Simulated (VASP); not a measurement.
# Ta2O5 (C2) in VASP: a series of runs, part 2 of 2

VASP 6.6.1.

### Step 4. Single point, r2SCAN (strain -0.015 along x and y, -0.015 along z)

POSCAR reads:

```
Ta2O5
1.0
    2.9688506320     -2.5261799703      0.0079339430
    2.9688506320      2.5261799703      0.0079339430
   -2.6995044209      0.0000000000      4.9987958181
Ta O
2 5
Direct
    0.2283136835      0.1530344410      0.2937755656
    0.8469655590      0.7716863165      0.7062244344
    0.6330858335      0.2167974832      0.6478207565
    0.2364297572      0.1138242488      0.9596519125
    0.2768258988      0.7231741012      0.5000000000
    0.8861757512      0.7635702428      0.0403480875
    0.7832025168      0.3669141665      0.3521792435
```

INCAR.step1 reads:

```
ALGO = Normal
EDIFF = 1E-4
ENCUT = 520
GGA = PE
ISMEAR = 0
LASPH = True
LCHARG = False
LREAL = False
LWAVE = True
NBANDS = 35
NELM = 60
PREC = Accurate
SIGMA = 0.05
```

INCAR.step2 reads:

```
ALGO = Normal
EDIFF = 1E-6
ENCUT = 520
ISIF = 2
ISMEAR = 0
ISTART = 1
LASPH = True
LCHARG = False
LMIXTAU = True
LREAL = False
LWAVE = False
METAGGA = R2SCAN
NBANDS = 35
NELM = 60
PREC = Accurate
SIGMA = 0.05
```

KPOINTS reads:

```
k-points
0
Gamma
  6 6 6
```

The run is started by

```
$ cat potpaw_PBE.64/Ta_pv/POTCAR potpaw_PBE.64/O/POTCAR > POTCAR
$ cp INCAR.step1 INCAR
$ mpirun -np 1 vasp_std > vasp.out
$ cp INCAR.step2 INCAR
$ mpirun -np 1 vasp_std > vasp.out
```

Run time: 11 min. Hardware: 1 thread of Intel Xeon Platinum 8488C (Sapphire Rapids), shared host; peak memory 0.29 GiB.

Results (log left out):

```yaml
Free_energy: -145.5157 eV
Pressure: 16.0 GPa
Largest_force: 1.240 eV/Å
Band_gap_on_the_k_mesh: 2.92 eV, indirect (least direct gap 3.54 eV)
```

Forces in eV/Å, atoms in the order of the input:
```
Ta   0.107 -0.631  0.512
Ta  -0.107 -0.631 -0.512
O    0.367  0.523  0.445
O    1.121 -0.093 -0.522
O    0.000  0.401  0.000
O   -1.121 -0.093  0.522
O   -0.367  0.523 -0.445
```

Stress tensor (GPa, compression positive):
```
14.92  0.00  1.55
 0.00 12.80  0.00
 1.55  0.00 20.38
```

Levels at points of the mesh, in eV from the valence-band top:
| k point | band 23 | band 24 | band 25 | band 26 | band 27 | band 28 | band 29 | band 30 |
| --- | --- | --- | --- | --- | --- | --- | --- | --- |
| (0.00, 0.00, 0.00) | -1.90 | -1.57 | -1.11 | 0.00 | 4.10 | 4.48 | 4.82 | 5.09 |
| (0.50, 0.00, 0.00) | -1.70 | -1.00 | -0.85 | -0.67 | 2.92 | 4.41 | 4.79 | 5.38 |
| (0.50, 0.50, 0.00) | -1.51 | -1.14 | -0.40 | -0.28 | 3.43 | 3.58 | 4.55 | 5.53 |
| (0.00, 0.00, 0.50) | -1.96 | -1.16 | -0.97 | -0.81 | 4.66 | 4.69 | 4.81 | 5.37 |
| (0.50, 0.00, 0.50) | -1.72 | -1.40 | -1.15 | -0.60 | 3.83 | 4.34 | 4.82 | 5.44 |
| (0.50, 0.50, 0.50) | -1.91 | -1.08 | -0.65 | -0.19 | 3.45 | 3.93 | 4.19 | 5.03 |

Caveat: the cell differs from its parent crystal (strain -0.015 along x and y, -0.015 along z); the PAW data sets were made with another functional, which shifts forces and pressure a little; spin-orbit coupling is left out, which moves the levels of the heavy elements. A k mesh can miss the band edges.

### Step 5. Single point, r2SCAN (strain +0.000 along x and y, -0.015 along z)

Changes to POSCAR since step 4:

```diff
@@ -2,5 +2,5 @@
 1.0
-    2.9688506320     -2.5261799703      0.0079339430
-    2.9688506320      2.5261799703      0.0079339430
-   -2.6995044209      0.0000000000      4.9987958181
+    3.0140615553     -2.5646497160      0.0079339430
+    3.0140615553      2.5646497160      0.0079339430
+   -2.7406136253      0.0000000000      4.9987958181
 Ta O
```

INCAR.step1 reads:

```
PREC = Accurate
ENCUT = 520
ISMEAR = 0
SIGMA = 0.05
LREAL = False
LASPH = True
NELM = 100
NBANDS = 35
GGA = PE
ALGO = Normal
EDIFF = 1E-4
LWAVE = True
LCHARG = False
```

INCAR.step2 reads:

```
PREC = Accurate
ENCUT = 520
EDIFF = 1E-6
ISMEAR = 0
SIGMA = 0.05
LREAL = False
LASPH = True
NELM = 100
ALGO = Normal
ISIF = 2
LWAVE = False
LCHARG = False
METAGGA = R2SCAN
LMIXTAU = True
NBANDS = 35
ISTART = 1
```

KPOINTS reads:

```
Automatic mesh
0
Gamma
  6 6 6
```

The run is started by

```
$ cat potpaw_PBE.64/Ta_pv/POTCAR potpaw_PBE.64/O/POTCAR > POTCAR
$ cp INCAR.step1 INCAR
$ mpirun -np 1 vasp_std > vasp.out
$ cp INCAR.step2 INCAR
$ mpirun -np 1 vasp_std > vasp.out
```

It took 8.6 min on 1 thread of Intel Xeon 6975P-C, shared host; peak memory 0.29 GiB.

It converged, with:

* Free energy: -145.6516 eV
* Pressure: 7.5 GPa
* Largest force: 0.750 eV/Å
* Band gap on the k mesh: 2.87 eV, indirect (least direct gap 3.43 eV)

Forces on the atoms (eV/Å):
```
Ta  -0.036 -0.029  0.749
Ta   0.036 -0.029 -0.749
O    0.023  0.057  0.248
O    0.540 -0.037 -0.389
O    0.000  0.017  0.000
O   -0.540 -0.037  0.389
O   -0.023  0.057 -0.248
```

Stress tensor (GPa, compression positive):
```
 5.57  0.00  0.36
 0.00  3.97  0.00
 0.36  0.00 13.07
```

Levels at points of the mesh, in eV from the valence-band top:
```
           k point  band 22  band 23  band 24  band 25  band 26  band 27  band 28  band 29  band 30  band 31
(0.00, 0.00, 0.00)    -2.12    -1.85    -1.58    -1.11     0.00     3.99     4.30     4.69     4.90     5.53
(0.50, 0.00, 0.00)    -2.10    -1.73    -0.96    -0.83    -0.67     2.87     4.26     4.65     5.22     6.00
(0.50, 0.50, 0.00)    -2.09    -1.47    -1.18    -0.49    -0.27     3.38     3.45     4.38     5.39     5.81
(0.00, 0.00, 0.50)    -2.06    -1.90    -1.20    -0.92    -0.88     4.52     4.52     4.71     5.15     5.79
(0.50, 0.00, 0.50)    -1.91    -1.69    -1.41    -1.11    -0.62     3.74     4.23     4.65     5.28     5.69
(0.50, 0.50, 0.50)    -1.91    -1.89    -1.18    -0.56    -0.29     3.38     3.78     4.05     4.87     5.67
```

Caveat: the cell differs from its parent crystal (strain +0.000 along x and y, -0.015 along z); the PAW data sets were made with another functional, which shifts forces and pressure a little; spin-orbit coupling is left out, which moves the levels of the heavy elements. A k mesh can miss the band edges.

### Step 6. Single point, r2SCAN (strain -0.015 along x and y, +0.015 along z)

Changes to POSCAR since step 5:

```diff
@@ -2,5 +2,5 @@
 1.0
-    3.0140615553     -2.5646497160      0.0079339430
-    3.0140615553      2.5646497160      0.0079339430
-   -2.7406136253      0.0000000000      4.9987958181
+    2.9688506320     -2.5261799703      0.0081755860
+    2.9688506320      2.5261799703      0.0081755860
+   -2.6995044209      0.0000000000      5.1510434065
 Ta O
```

INCAR.step1 reads:

```
  ALGO = Normal
  EDIFF = 1E-4
  ENCUT = 520
  GGA = PE
  ISMEAR = 0
  LASPH = T
  LCHARG = F
  LREAL = F
  LWAVE = T
  NBANDS = 35
  NELM = 80
  PREC = Accurate
  SIGMA = 0.05
```

INCAR.step2 reads:

```
  ALGO = Normal
  EDIFF = 1E-7
  ENCUT = 520
  ISIF = 2
  ISMEAR = 0
  ISTART = 1
  LASPH = T
  LCHARG = F
  LMIXTAU = T
  LREAL = F
  LWAVE = F
  METAGGA = R2SCAN
  NBANDS = 35
  NELM = 80
  PREC = Accurate
  SIGMA = 0.05
```

KPOINTS reads:

```
k-points
0
Gamma
  6 6 6
```

Potentials or basis: VASP PAW PBE potentials, release 64 (Ta_pv, O).

The run is started by

```
$ cat potpaw_PBE.64/Ta_pv/POTCAR potpaw_PBE.64/O/POTCAR > POTCAR
$ cp INCAR.step1 INCAR
$ mpirun -np 1 vasp_std > vasp.out
$ cp INCAR.step2 INCAR
$ mpirun -np 1 vasp_std > vasp.out
```

Wall time 11 min (1 thread of Intel Xeon 6975P-C, shared host); peak memory 0.31 GiB.

The run converged. Its results:

- Free energy: -145.6542 eV
- Pressure: 4.4 GPa
- Largest force: 1.018 eV/Å
- Band gap on the k mesh: 2.71 eV, indirect (least direct gap 3.17 eV)

Forces in eV/Å, atoms in the order of the input:
```
Ta   0.168 -0.726 -0.693
Ta  -0.168 -0.726  0.693
O    0.436  0.573  0.022
O    0.405 -0.054 -0.029
O    0.000  0.414  0.000
O   -0.405 -0.054  0.029
O   -0.436  0.573 -0.022
```

Stress tensor (GPa, compression positive):
```
 6.72  0.00  0.83
 0.00  7.26  0.00
 0.83  0.00 -0.79
```

Levels at points of the mesh, in eV from the valence-band top:
```tsv
k point	band 22	band 23	band 24	band 25	band 26	band 27	band 28	band 29	band 30	band 31
(0.00, 0.00, 0.00)	-2.15	-1.87	-1.49	-1.10	-0.13	3.86	4.23	4.52	5.00	5.44
(0.50, 0.00, 0.00)	-2.16	-1.60	-1.17	-0.78	-0.68	2.72	4.16	4.52	5.04	5.85
(0.50, 0.50, 0.00)	-2.14	-1.60	-1.04	-0.42	-0.13	3.16	3.39	4.32	5.04	5.46
(0.00, 0.00, 0.50)	-2.21	-2.09	-1.23	-0.95	-0.69	4.33	4.41	4.50	5.17	5.57
(0.50, 0.00, 0.50)	-1.94	-1.75	-1.34	-1.18	-0.56	3.59	4.06	4.61	5.10	5.46
(0.50, 0.50, 0.50)	-1.99	-1.92	-0.86	-0.84	0.00	3.17	3.71	3.93	4.74	5.55
```

Caveat: the cell differs from its parent crystal (strain -0.015 along x and y, +0.015 along z); the PAW data sets were made with another functional, which shifts forces and pressure a little; spin-orbit coupling is left out, which moves the levels of the heavy elements. A k mesh can miss the band edges.

### Step 7. Single point, r2SCAN (strain -0.015 along x and y, +0.030 along z)

Changes to POSCAR since step 6:

```diff
@@ -2,5 +2,5 @@
 1.0
-    2.9688506320     -2.5261799703      0.0081755860
-    2.9688506320      2.5261799703      0.0081755860
-   -2.6995044209      0.0000000000      5.1510434065
+    2.9688506320     -2.5261799703      0.0082964074
+    2.9688506320      2.5261799703      0.0082964074
+   -2.6995044209      0.0000000000      5.2271672007
 Ta O
```

INCAR.step1 reads:

```
PREC = Accurate
ENCUT = 520
ISMEAR = 0
SIGMA = 0.05
LREAL = False
LASPH = True
NELM = 80
NBANDS = 35
GGA = PE
ALGO = Normal
EDIFF = 1E-4
LWAVE = True
LCHARG = False
```

INCAR.step2 reads:

```
PREC = Accurate
ENCUT = 520
EDIFF = 1E-7
ISMEAR = 0
SIGMA = 0.05
LREAL = False
LASPH = True
NELM = 80
ALGO = Normal
ISIF = 2
LWAVE = False
LCHARG = False
METAGGA = R2SCAN
LMIXTAU = True
NBANDS = 35
ISTART = 1
```

KPOINTS reads:

```
regular mesh
0
Gamma
  6 6 6
```

Potentials or basis: VASP PAW PBE potentials, release 64 (Ta_pv, O).

The run is started by

```
$ cat potpaw_PBE.64/Ta_pv/POTCAR potpaw_PBE.64/O/POTCAR > POTCAR
$ cp INCAR.step1 INCAR
$ mpirun -np 1 vasp_std > vasp.out
$ cp INCAR.step2 INCAR
$ mpirun -np 1 vasp_std > vasp.out
```

OUTCAR:

```text
PREC = Accurate
   ENCUT = 520
   EDIFF = 1E-7
   ISMEAR = 0
   LREAL = False
   LASPH = True
   NELM = 80
   ISIF = 2
   METAGGA = R2SCAN
   ISTART = 1

 ion  position               nearest neighbor table
   1  0.228  0.153  0.294-   7 1.89   4 1.93   6 2.00   3 2.09   5 2.13   7 2.31   5 2.34   2 3.15
                             2 3.35   2 3.35   2 3.35
   2  0.847  0.772  0.706-   3 1.89   6 1.93   4 2.00   7 2.09   5 2.13   3 2.31   5 2.34   1 3.15
                             1 3.35   1 3.35   1 3.35
   3  0.633  0.217  0.648-   2 1.89   1 2.09   2 2.31
   4  0.236  0.114  0.960-   1 1.93   2 2.00
   5  0.277  0.723  0.500-   2 2.13   1 2.13   2 2.34   1 2.34
   6  0.886  0.764  0.040-   2 1.93   1 2.00
   7  0.783  0.367  0.352-   1 1.89   2 2.09   1 2.31

  LATTYP: Found a base centered monoclinic cell.
 ALAT       =     5.9377244481
 B/A-ratio  =     0.8508916142
 C/A-ratio  =     0.9907966541
 COS(beta)  =    -0.4563745237

  Lattice vectors:

 A1 = (   2.9688506320,  -2.5261799703,   0.0082964074)
 A2 = (   2.9688506320,   2.5261799703,   0.0082964074)
[... 191 lines left out ...]
 fundamental gap:      2.5276421666
 Fermi energy:         3.3118334943

 k-point     1 :       0.0000    0.0000    0.0000
  band No.  band energies     occupation
      1     -33.2547      2.00000
      2     -33.2072      2.00000
      3     -33.0524      2.00000
      4     -32.9730      2.00000
      5     -32.9416      2.00000
      6     -32.7573      2.00000
[... 901 lines left out ...]
     34      10.1391      0.00000
     35      10.6074      0.00000

 [... further k-points ...]

------------------------ aborting loop because EDIFF is reached ----------------------------------------

  FORCE on cell =-STRESS in cart. coord.  units (eV):
  Direction    XX          YY          ZZ          XY          YZ          ZX
  --------------------------------------------------------------------------------------
  -------------------------------------------------------------------------------------
  Total        1.5819466      2.3836246     -4.8280921      0.0000000      0.0000000      0.1999243
  in kB       32.2795208     48.6377094    -98.5169135      0.0000000      0.0000000      4.0794434
  external PRESSURE =      -5.8665611 kB  Pullay stress =       0.0000000 kB

 VOLUME and BASIS-vectors are now :
 -----------------------------------------------------------------------------
  energy-cutoff  :      520.00
  volume of cell :       78.52
      direct lattice vectors                 reciprocal lattice vectors
     2.968850632 -2.526179970  0.008296407     0.168172641 -0.197927308  0.086850635
     2.968850632  2.526179970  0.008296407     0.168172641  0.197927308  0.086850635
    -2.699504421  0.000000000  5.227167201    -0.000533837  0.000000000  0.191032516

 POSITION                                       TOTAL-FORCE (eV/Angst)
 -----------------------------------------------------------------------------------
      0.33912     -0.19017      1.53878         0.164035     -0.738317     -1.203185
      2.89908     -0.19017      3.70498        -0.164035     -0.738317      1.203185
      0.77438     -1.05162      3.39332         0.473295      0.571025     -0.141989
     -1.55073     -0.30972      5.01917         0.105790     -0.038751      0.139846
      1.61910      1.12756      2.62188        -0.000000      0.412087      0.000000
      4.78893     -0.30972      0.22459        -0.105790     -0.038751     -0.139846
      2.46382     -1.05162      1.85044        -0.473295      0.571025      0.141989
 -----------------------------------------------------------------------------------
    total drift:                               -0.000000     -0.001290      0.000000

  FREE ENERGIE OF THE ION-ELECTRON SYSTEM (eV)
  ---------------------------------------------------
  free  energy   TOTEN  =      -145.6175920351 eV

  energy  without entropy=     -145.6175920351  energy(sigma->0) =     -145.61759204
```

OUTCAR.step1:

```text
PREC = Accurate
   ENCUT = 520
   ISMEAR = 0
   LREAL = False
   LASPH = True
[... 1157 lines left out ...]
     -1.55073     -0.30972      5.01917         0.375482     -0.054619      0.056238
      1.61910      1.12756      2.62188        -0.000000      0.513145     -0.000000
      4.78893     -0.30972      0.22459        -0.375482     -0.054619     -0.056238
      2.46382     -1.05162      1.85044        -0.553237      0.717914      0.035632
 -----------------------------------------------------------------------------------
    total drift:                               -0.000000      0.000169      0.000000

  FREE ENERGIE OF THE ION-ELECTRON SYSTEM (eV)
  ---------------------------------------------------
  free  energy   TOTEN  =       -65.3393489103 eV

  energy  without entropy=      -65.3393489103  energy(sigma->0) =      -65.33934891
```

Wall time 10 min (1 thread of Intel Xeon 6975P-C, shared host); peak memory 0.31 GiB.

Results:

```
Free energy            : -145.6176 eV
Pressure               : -0.6 GPa
Largest force          : 1.421 eV/Å
Band gap on the k mesh : 2.53 eV, indirect (least direct gap 2.96 eV)
```

Forces in eV/Å, atoms in the order of the input:
```
Ta   0.164 -0.738 -1.203
Ta  -0.164 -0.738  1.203
O    0.473  0.571 -0.142
O    0.106 -0.039  0.140
O    0.000  0.412  0.000
O   -0.106 -0.039 -0.140
O   -0.473  0.571  0.142
```

Caveat: the cell differs from its parent crystal (strain -0.015 along x and y, +0.030 along z); the PAW data sets were made with another functional, which shifts forces and pressure a little; spin-orbit coupling is left out, which moves the levels of the heavy elements. A k mesh can miss the band edges.

### Step 8. Summary

| cell | gap on the mesh (eV) | pressure (GPa) | largest force (eV/Å) |
| --- | --- | --- | --- |
| a = 3.898, b = 3.898, c = 5.614 Å, angles 111.4, 111.4, 80.8°, 7 atoms | 2.94 | 22.7 | 1.77 |
| a = 3.839, b = 3.839, c = 5.797 Å, angles 110.3, 110.3, 80.8°, 7 atoms | 2.63 | 13.1 | 1.76 |
| a = 3.898, b = 3.898, c = 5.681 Å, angles 111.1, 111.1, 80.8°, 7 atoms | 2.92 | 16.0 | 1.24 |
| a = 3.958, b = 3.958, c = 5.701 Å, angles 111.4, 111.4, 80.8°, 7 atoms | 2.87 | 7.5 | 0.75 |
| a = 3.898, b = 3.898, c = 5.816 Å, angles 110.6, 110.6, 80.8°, 7 atoms | 2.71 | 4.4 | 1.02 |
| a = 3.898, b = 3.898, c = 5.883 Å, angles 110.3, 110.3, 80.8°, 7 atoms | 2.53 | -0.6 | 1.42 |

Alike in all rows: task single point; level r2SCAN; potentials or basis VASP PAW PBE potentials, release 64 (Ta_pv, O); no spin polarisation; k mesh 6 × 6 × 6; cutoff (eV) 520; smearing gaussian 0.05 eV.

Caveats: the PAW data sets were made with another functional, which shifts forces and pressure a little; spin-orbit coupling is left out, which moves the levels of the heavy elements.

Absolute energies hang on the potentials; compare differences alone.
